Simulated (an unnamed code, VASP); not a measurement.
## Sn2ClF3 (P2_13) in two plane-wave programs

Aim: how closely do two programs agree when they are given the same cell, functional and k mesh? The cell is taken from a series of runs on this material, whose earlier steps may have relaxed, scaled, displaced or heated it; both programs get it as it stands.

Main program and level: unnamed code; plane waves, with VASP 6.6.1 beside it; r2SCAN.

**1. Starting point**

It takes space group P2_13 (No. 198, cubic). Conventional cell: a = 7.796 Å, b = 7.796 Å, c = 7.796 Å, α = 90.00°, β = 90.00°, γ = 90.00°. Nearest to Sn lie 3 F at 2.13 Å. Nearest to Sn lie 3 F at 2.18 Å and 3 Cl at 3.13 Å. Nearest to Cl lie 3 Sn at 3.13 Å and 6 F at 3.19 to 3.21 Å. Nearest to F lie 2 Sn at 2.13 to 2.18 Å. Farther neighbours and most contacts between anions are not listed.

**2. VASP: relaxation of cell and atoms, r2SCAN**

The relaxed volume is the usual yardstick between codes: in a stiff, nearly cubic crystal its relative difference is about their pressure difference at one cell divided by the bulk modulus.

Lines of VASP's logs that name or quote its potential files are left out.

File INCAR:

```
SYSTEM = Sn2ClF3
PREC = Accurate
ENCUT = 660
EDIFF = 1E-07
NELM = 120
ISMEAR = -1
SIGMA = 0.01
LREAL = .FALSE.
ALGO = Normal
METAGGA = R2SCAN
LASPH = .TRUE.
NBANDS = 138
LORBIT = 11
LWAVE = .FALSE.
LCHARG = .FALSE.
ISIF = 3
IBRION = 2
NSW = 80
EDIFFG = -0.005
GGA_COMPAT = .FALSE.
NELMIN = 4
EFERMI = MIDGAP
LMIXTAU = .TRUE.
KPAR = 4
```

File POSCAR:

```
Sn2ClF3
1.0
    7.7962360000      0.0000000000      0.0000000000
    0.0000000000      7.7962360000      0.0000000000
    0.0000000000      0.0000000000      7.7962360000
Sn Cl F
8 4 12
Direct
    0.0994710781      0.9005289219      0.4005289219
    0.4005289219      0.0994710781      0.9005289219
    0.9005289219      0.4005289219      0.0994710781
    0.5994710781      0.5994710781      0.5994710781
    0.5696899119      0.0696899119      0.4303100881
    0.0696899119      0.4303100881      0.5696899119
    0.4303100881      0.5696899119      0.0696899119
    0.9303100881      0.9303100881      0.9303100881
    0.2593779870      0.2593779870      0.2593779870
    0.7406220130      0.7593779870      0.2406220130
    0.7593779870      0.2406220130      0.7406220130
    0.2406220130      0.7406220130      0.7593779870
    0.3710024940      0.8821737823      0.3736074690
    0.8710023658      0.6178260894      0.6263924027
    0.6289975060      0.3821737823      0.1263924027
    0.1289975060      0.1178262177      0.8736074690
    0.3821737823      0.1263924027      0.6289975060
    0.8821737823      0.3736074690      0.3710024940
    0.6178260894      0.6263924027      0.8710023658
    0.8736074690      0.1289975060      0.1178262177
    0.6263924027      0.8710023658      0.6178260894
    0.1263924027      0.6289975060      0.3821737823
    0.3736074690      0.3710024940      0.8821737823
    0.1178262177      0.8736074690      0.1289975060
```

File KPOINTS:

```
Automatic mesh
0
Gamma
4 4 4
0 0 0
```

The projector-augmented-wave data sets are Sn_d, Cl and F (PBE family, release 64).

Started as:

```console
$ mpirun -np 4 vasp_std
```

Numbers of over 12 decimals in the logs are rounded to 6 here.

What it wrote:

```text
[banner, memory and clock lines left out]
running    4 mpi-ranks, on    1 nodes
 distrk:  each k-point on    1 cores,    4 groups
 distr:  one band on    1 cores,    1 groups

 POSCAR found type information on POSCAR SnClF
 POSCAR found :  3 types and      24 ions
|                                                                             |
|               ----> ADVICE to this user running VASP <----                  |
|                                                                             |
|     You have a (more or less) 'large supercell' and for larger cells it     |
|     might be more efficient to use real-space projection operators.         |
|     Therefore, try LREAL= Auto in the INCAR file.                           |
|     Mind: For very accurate calculation, you might also keep the            |
|     reciprocal projection scheme (i.e. LREAL=.FALSE.).                      |
|                                                                             |

|                                                                             |
|               ----> ADVICE to this user running VASP <----                  |
|                                                                             |
|     You enforced a specific xc type in the INCAR file but a different       |
|     [... a line on the potential file left out ...]
|     I HOPE YOU KNOW WHAT YOU ARE DOING!                                     |
|                                                                             |

 LDA part: xc-table for (None), standard interpolation
 POSCAR, INCAR and KPOINTS ok, starting setup
 FFT: planning ... GRIDC
 FFT: planning ... GRID_SOFT
 FFT: planning ... GRID
 WAVECAR not read
 entering main loop
       N       E                     dE             d eps       ncg     rms          rms(c)
DAV:   1     0.405094999865E+04    0.40509E+04   -0.10999E+05  3356   0.258E+03
DAV:   2     0.722289999336E+03   -0.33287E+04   -0.31595E+04  3156   0.806E+02
DAV:   3    -0.244274183693E+03   -0.96656E+03   -0.90458E+03  3300   0.326E+02
DAV:   4    -0.367329827900E+03   -0.12306E+03   -0.12009E+03  3504   0.118E+02
DAV:   5    -0.372410875016E+03   -0.50810E+01   -0.50259E+01  3328   0.248E+01    0.180E+01
DAV:   6    -0.336329004584E+03    0.36082E+02   -0.21258E+01  3944   0.256E+01    0.885E+00
DAV:   7    -0.307674316402E+03    0.28655E+02   -0.88038E+00  3608   0.128E+01    0.437E+00
DAV:   8    -0.320676150329E+03   -0.13002E+02   -0.73960E+00  3070   0.977E+00    0.365E+00
DAV:   9    -0.312062449479E+03    0.86137E+01   -0.27936E+00  3374   0.761E+00    0.150E+00
DAV:  10    -0.309449344883E+03    0.26131E+01   -0.18919E+00  3070   0.549E+00    0.929E-01
DAV:  11    -0.309739144070E+03   -0.28980E+00   -0.59329E-01  3140   0.352E+00    0.738E-01
DAV:  12    -0.309677798999E+03    0.61345E-01   -0.78764E-02  3514   0.160E+00    0.407E-01
DAV:  13    -0.308724024506E+03    0.95377E+00   -0.68137E-01  3038   0.372E+00    0.343E-01
DAV:  14    -0.309772376278E+03   -0.10484E+01   -0.26036E-01  3040   0.224E+00    0.245E-01
[...]
DAV:  21    -0.309843582097E+03   -0.29540E-03   -0.13557E-04  3096   0.528E-02    0.647E-03
DAV:  22    -0.309843613299E+03   -0.31202E-04   -0.16746E-05  3238   0.198E-02    0.372E-03
DAV:  23    -0.309843609608E+03    0.36914E-05   -0.12945E-06  3240   0.584E-03    0.143E-03
DAV:  24    -0.309843617366E+03   -0.77579E-05   -0.27740E-06  2986   0.777E-03    0.113E-03
DAV:  25    -0.309843617730E+03   -0.36422E-06   -0.20379E-07  2144   0.212E-03    0.681E-04
DAV:  26    -0.309843617883E+03   -0.15334E-06   -0.15617E-07  2054   0.227E-03    0.396E-04
DAV:  27    -0.309843618770E+03   -0.88626E-06   -0.22352E-07  2240   0.232E-03    0.352E-04
DAV:  28    -0.309843618803E+03   -0.33491E-07   -0.23890E-08  1584   0.806E-04
   1 F= -.30984362E+03 E0= -.30984362E+03  d E =-.309844E+03
[... from here on, the cycles between the ionic steps are left out ...]
   2 F= -.30984368E+03 E0= -.30984368E+03  d E =-.592156E-04
   3 F= -.30984369E+03 E0= -.30984369E+03  d E =-.679427E-04
   4 F= -.30984372E+03 E0= -.30984372E+03  d E =-.298328E-04
   5 F= -.30984373E+03 E0= -.30984373E+03  d E =-.415503E-04
   6 F= -.30984372E+03 E0= -.30984372E+03  d E =-.283693E-04
   7 F= -.30984373E+03 E0= -.30984373E+03  d E =-.419571E-04
 curvature:  -0.17 expect dE=-0.636E-05 dE for cont linesearch -0.355E-10
 trial: gam= 1.17549 g(F)=  0.246E-04 g(S)=  0.128E-04 ort = 0.962E-07 (trialstep = 0.631E+00)
 search vector abs. value=  0.990E-04
 bond charge predicted
       N       E                     dE             d eps       ncg     rms          rms(c)
DAV:   1    -0.309843712615E+03    0.16039E-04   -0.10287E-02  3308   0.323E-01    0.351E-02
DAV:   2    -0.309843744976E+03   -0.32362E-04   -0.41846E-04  3566   0.738E-02    0.116E-02
DAV:   3    -0.309843742882E+03    0.20940E-05   -0.20397E-05  3518   0.212E-02    0.767E-03
DAV:   4    -0.309843734811E+03    0.80710E-05   -0.79817E-06  3440   0.163E-02    0.270E-03
DAV:   5    -0.309843738292E+03   -0.34808E-05   -0.77382E-06  3432   0.132E-02    0.144E-03
DAV:   6    -0.309843739036E+03   -0.74400E-06   -0.27323E-06  3044   0.723E-03    0.977E-04
DAV:   7    -0.309843739529E+03   -0.49250E-06   -0.23134E-07  2224   0.225E-03    0.452E-04
DAV:   8    -0.309843739332E+03    0.19665E-06   -0.84037E-08  1894   0.136E-03    0.284E-04
DAV:   9    -0.309843739231E+03    0.10120E-06   -0.29771E-08  1666   0.954E-04    0.967E-05
DAV:  10    -0.309843739201E+03    0.30297E-07   -0.11110E-08  1564   0.552E-04
   8 F= -.30984374E+03 E0= -.30984374E+03  d E =-.104977E-04
 trial-energy change:   -0.000010  1 .order   -0.000016   -0.000024   -0.000009
 step:   0.9923(harm=  0.9923)  dis= 0.00045  next Energy=  -309.843747 (dE=-0.186E-04)
 reached required accuracy - stopping structural energy minimisation
```

Parts of OUTCAR (step 2):

```text
ion  position               nearest neighbor table
   1  0.099  0.901  0.401-  22 2.13  13 2.13  24 2.13
   2  0.401  0.099  0.901-  17 2.13  16 2.13  23 2.13
   3  0.901  0.401  0.099-  15 2.13  18 2.13  20 2.13
   4  0.599  0.599  0.599-  14 2.13  19 2.13  21 2.13
   5  0.570  0.070  0.430-  17 2.18  21 2.18  13 2.18   9 3.13  10 3.13  11 3.13
   6  0.070  0.430  0.570-  22 2.18  14 2.18  18 2.18   9 3.13  11 3.13  12 3.13
   7  0.430  0.570  0.070-  15 2.18  19 2.18  23 2.18   9 3.13  10 3.13  12 3.13
   8  0.930  0.930  0.930-  20 2.18  24 2.18  16 2.18  10 3.13  11 3.13  12 3.13
   9  0.259  0.259  0.259-   5 3.13   6 3.13   7 3.13
  10  0.741  0.759  0.241-   5 3.13   7 3.13   8 3.13
  11  0.759  0.241  0.741-   5 3.13   6 3.13   8 3.13
  12  0.241  0.741  0.759-   6 3.13   7 3.13   8 3.13
  13  0.371  0.882  0.374-   1 2.13   5 2.18
  14  0.871  0.618  0.626-   4 2.13   6 2.18
  15  0.629  0.382  0.126-   3 2.13   7 2.18
  16  0.129  0.118  0.874-   2 2.13   8 2.18
  17  0.382  0.126  0.629-   2 2.13   5 2.18
  18  0.882  0.374  0.371-   3 2.13   6 2.18
  19  0.618  0.626  0.871-   4 2.13   7 2.18
  20  0.874  0.129  0.118-   3 2.13   8 2.18
  21  0.626  0.871  0.618-   4 2.13   5 2.18
  22  0.126  0.629  0.382-   1 2.13   6 2.18
  23  0.374  0.371  0.882-   2 2.13   7 2.18
  24  0.118  0.874  0.129-   1 2.13   8 2.18

  LATTYP: Found a simple cubic cell.
 ALAT       =     7.7962360000

 Subroutine GETGRP returns: Found 12 space group operations
 (whereof  3 operations were pure point group operations)

The static configuration has the point symmetry C_3 .
 The point group associated with its full space group is T   .

 Found     11 irreducible k-points:

   k-points           NKPTS =     11   k-points in BZ     NKDIM =     11   number of bands    NBANDS=    138

   dimension x,y,z NGX =    70 NGY =   70 NGZ =   70
   dimension x,y,z NGXF=   140 NGYF=  140 NGZF=  140

   ENCUT  =  660.0 eV  48.51 Ry    6.96 a.u.  16.33 16.33 16.33*2*pi/ulx,y,z

   NELECT =     224.0000    total number of electrons

 k-points in reciprocal lattice and weights: Automatic mesh
   0.00000000  0.00000000  0.00000000       0.016
   0.25000000  0.00000000  0.00000000       0.094
   0.50000000  0.00000000  0.00000000       0.047
   0.25000000  0.25000000  0.00000000       0.188
   0.50000000  0.25000000  0.00000000       0.094
  -0.25000000  0.50000000  0.00000000       0.094
   0.50000000  0.50000000  0.00000000       0.047
   0.25000000  0.25000000  0.25000000       0.125
   0.50000000  0.25000000  0.25000000       0.188
   0.50000000  0.50000000  0.25000000       0.094
   0.50000000  0.50000000  0.50000000       0.016

 average (electrostatic) potential at core
       1-108.9647       2-108.9647       3-108.9647       4-108.9647       5-108.9333
       6-108.9333       7-108.9333       8-108.9333       9 -94.7046      10 -94.7046
      11 -94.7046      12 -94.7046      13 -80.8209      14 -80.8209      15 -80.8209
      16 -80.8209      17 -80.8209      18 -80.8209      19 -80.8209      20 -80.8209
      21 -80.8209      22 -80.8209      23 -80.8209      24 -80.8209

 E-fermi :   4.1900

 k-point     1 :       0.0000    0.0000    0.0000
  band No.  band energies     occupation
    ...
    108       1.0291      2.00000
    109       2.1590      2.00000
    110       2.1590      2.00000
    111       2.1590      2.00000
    112       2.1879      2.00000
    113       6.1922      0.00000
    114       6.1922      0.00000
    115       6.1922      0.00000
    116       6.5972      0.00000
    117       6.5972      0.00000
    ...

 k-point     2 :       0.2500    0.0000    0.0000
  band No.  band energies     occupation
    ...
    108       1.2795      2.00000
    109       1.9687      2.00000
    110       2.0374      2.00000
    111       2.0414      2.00000
    112       2.0584      2.00000
    113       6.2601      0.00000
    114       6.3151      0.00000
    115       6.4163      0.00000
    116       6.6803      0.00000
    117       6.9208      0.00000
    ...

 k-point     3 :       0.5000    0.0000    0.0000
  band No.  band energies     occupation
    ...
    108       1.4910      2.00000
    109       1.7913      2.00000
    110       1.7913      2.00000
    111       1.8668      2.00000
    112       1.8668      2.00000
    113       6.5536      0.00000
    114       6.5536      0.00000
    115       6.8479      0.00000
    116       6.8479      0.00000
    117       6.9078      0.00000
    ...

  Total        0.0192022      0.0192022      0.0192022      0.0000000      0.0000000      0.0000000
  in kB        0.0649955      0.0649955      0.0649955      0.0000000      0.0000000      0.0000000
  external PRESSURE =       0.0649955 kB  Pullay stress =       0.0000000 kB

  energy-cutoff  :      660.00
  volume of cell :      473.34
      direct lattice vectors                 reciprocal lattice vectors
     7.793377775 -0.000000000  0.000000000     0.128314067 -0.000000000  0.000000000
     0.000000000  7.793377775 -0.000000000     0.000000000  0.128314067 -0.000000000
    -0.000000000  0.000000000  7.793377775    -0.000000000  0.000000000  0.128314067

 POSITION                                       TOTAL-FORCE (eV/Angst)
 -----------------------------------------------------------------------------------
      0.77451      7.01887      3.12218        -0.002169      0.002169      0.002169
      3.12218      0.77451      7.01887         0.002169     -0.002169      0.002169
      7.01887      3.12218      0.77451         0.002169      0.002169     -0.002169
      4.67120      4.67120      4.67120        -0.002169     -0.002169     -0.002169
      4.44108      0.54440      3.35229         0.000240      0.000240     -0.000240
      0.54440      3.35229      4.44108         0.000240     -0.000240      0.000240
      3.35229      4.44108      0.54440        -0.000240      0.000240      0.000240
      7.24898      7.24898      7.24898        -0.000240     -0.000240     -0.000240
      2.02164      2.02164      2.02164         0.001374      0.001374      0.001374
      5.77174      5.91832      1.87505        -0.001374      0.001374     -0.001374
      5.91832      1.87505      5.77174         0.001374     -0.001374     -0.001374
      1.87505      5.77174      5.91832        -0.001374     -0.001374      0.001374
      2.89088      6.87491      2.91273        -0.000293     -0.000197      0.000387
      6.78756      4.81515      4.88065        -0.000293      0.000197     -0.000387
      4.90250      2.97822      0.98396         0.000293     -0.000197     -0.000387
      1.00581      0.91847      6.80942         0.000293      0.000197      0.000387
      2.97822      0.98396      4.90250        -0.000197     -0.000387      0.000293
      6.87491      2.91273      2.89088        -0.000197      0.000387     -0.000293
      4.81515      4.88065      6.78756         0.000197     -0.000387     -0.000293
      6.80942      1.00581      0.91847         0.000387      0.000293      0.000197
      4.88065      6.78756      4.81515        -0.000387     -0.000293      0.000197
      0.98396      4.90250      2.97822        -0.000387      0.000293     -0.000197
      2.91273      2.89088      6.87491         0.000387     -0.000293     -0.000197
      0.91847      6.80942      1.00581         0.000197      0.000387      0.000293
 -----------------------------------------------------------------------------------
    total drift:                                0.007858      0.007857      0.007858

  FREE ENERGIE OF THE ION-ELECTRON SYSTEM (eV)
  ---------------------------------------------------
  free  energy   TOTEN  =      -309.8437392006 eV

  energy  without entropy=     -309.8437392006  energy(sigma->0) =     -309.84373920

 reached required accuracy - stopping structural energy minimisation

 total charge
# of ion       s       p       d       tot
------------------------------------------
    1        1.333   0.584  10.047  11.964
    2        1.333   0.584  10.047  11.964
    3        1.333   0.584  10.047  11.964
    4        1.333   0.584  10.047  11.964
    5        1.375   0.524  10.035  11.933
    6        1.375   0.524  10.035  11.933
    7        1.375   0.524  10.035  11.933
    8        1.375   0.524  10.035  11.933
    9        1.609   3.549   0.000   5.159
   10        1.609   3.549   0.000   5.159
   11        1.609   3.549   0.000   5.159
   12        1.609   3.549   0.000   5.159
   13        1.741   4.382   0.000   6.123
   14        1.741   4.382   0.000   6.123
   15        1.741   4.382   0.000   6.123
   16        1.741   4.382   0.000   6.123
   17        1.741   4.382   0.000   6.123
   18        1.741   4.382   0.000   6.123
   19        1.741   4.382   0.000   6.123
   20        1.741   4.382   0.000   6.123
   21        1.741   4.382   0.000   6.123
   22        1.741   4.382   0.000   6.123
   23        1.741   4.382   0.000   6.123
   24        1.741   4.382   0.000   6.123
--------------------------------------------------
tot         38.163  71.212  80.328 189.703

[... 3 further parts left out ...]
```

CONTCAR:

```
Sn2ClF3
   1.00000000000000
     7.7933777751578441   -0.0000000000000000    0.0000000000000000
     0.0000000000000000    7.7933777751578441   -0.0000000000000000
    -0.0000000000000000    0.0000000000000000    7.7933777751578441
  Sn              Cl              F
     8     4    12
Direct
     0.0993806333189475    0.9006193666810526    0.4006193666810525
     0.4006193666810525    0.0993806333189475    0.9006193666810526
     0.9006193666810526    0.4006193666810525    0.0993806333189475
     0.5993806333189474    0.5993806333189474    0.5993806333189474
     0.5698535413236604    0.0698535413236605    0.4301464586763394
     0.0698535413236605    0.4301464586763394    0.5698535413236604
     0.4301464586763394    0.5698535413236604    0.0698535413236605
     0.9301464586763396    0.9301464586763396    0.9301464586763396
     0.2594042191852323    0.2594042191852323    0.2594042191852323
     0.7405957808147675    0.7594042191852325    0.2405957808147677
     0.7594042191852325    0.2405957808147677    0.7405957808147675
     0.2405957808147677    0.7405957808147675    0.7594042191852325
     0.3709399897956982    0.8821479691983484    0.3737437817732598
     0.8709398615956984    0.6178519025016499    0.6262560899267384
     0.6290600102043017    0.3821479691983483    0.1262560899267384
     0.1290600102043017    0.1178520308016517    0.8737437817732598
     0.3821479691983483    0.1262560899267384    0.6290600102043017
     0.8821479691983484    0.3737437817732598    0.3709399897956982
     0.6178519025016499    0.6262560899267384    0.8709398615956984
     0.8737437817732598    0.1290600102043017    0.1178520308016517
     0.6262560899267384    0.8709398615956984    0.6178519025016499
     0.1262560899267384    0.6290600102043017    0.3821479691983483
     0.3737437817732598    0.3709399897956982    0.8821479691983484
     0.1178520308016517    0.8737437817732598    0.1290600102043017
```

(Continued in part 2 of 2.)

[Lines on the potential files, build, host, timing and source positions are cut from VASP's logs without a mark.]

[Logs are printed without paths, hosts, clocks, repeated set-up lines and the standing remarks that a program may print on its own settings, such as how far it seeks lower states.]

[Hosts, paths, dates, database ids (printed as entryN), source tags and the programs' standing remarks are cut or masked in the printed files.]

[VASP runs that did not converge can be left out without a line of their own.]
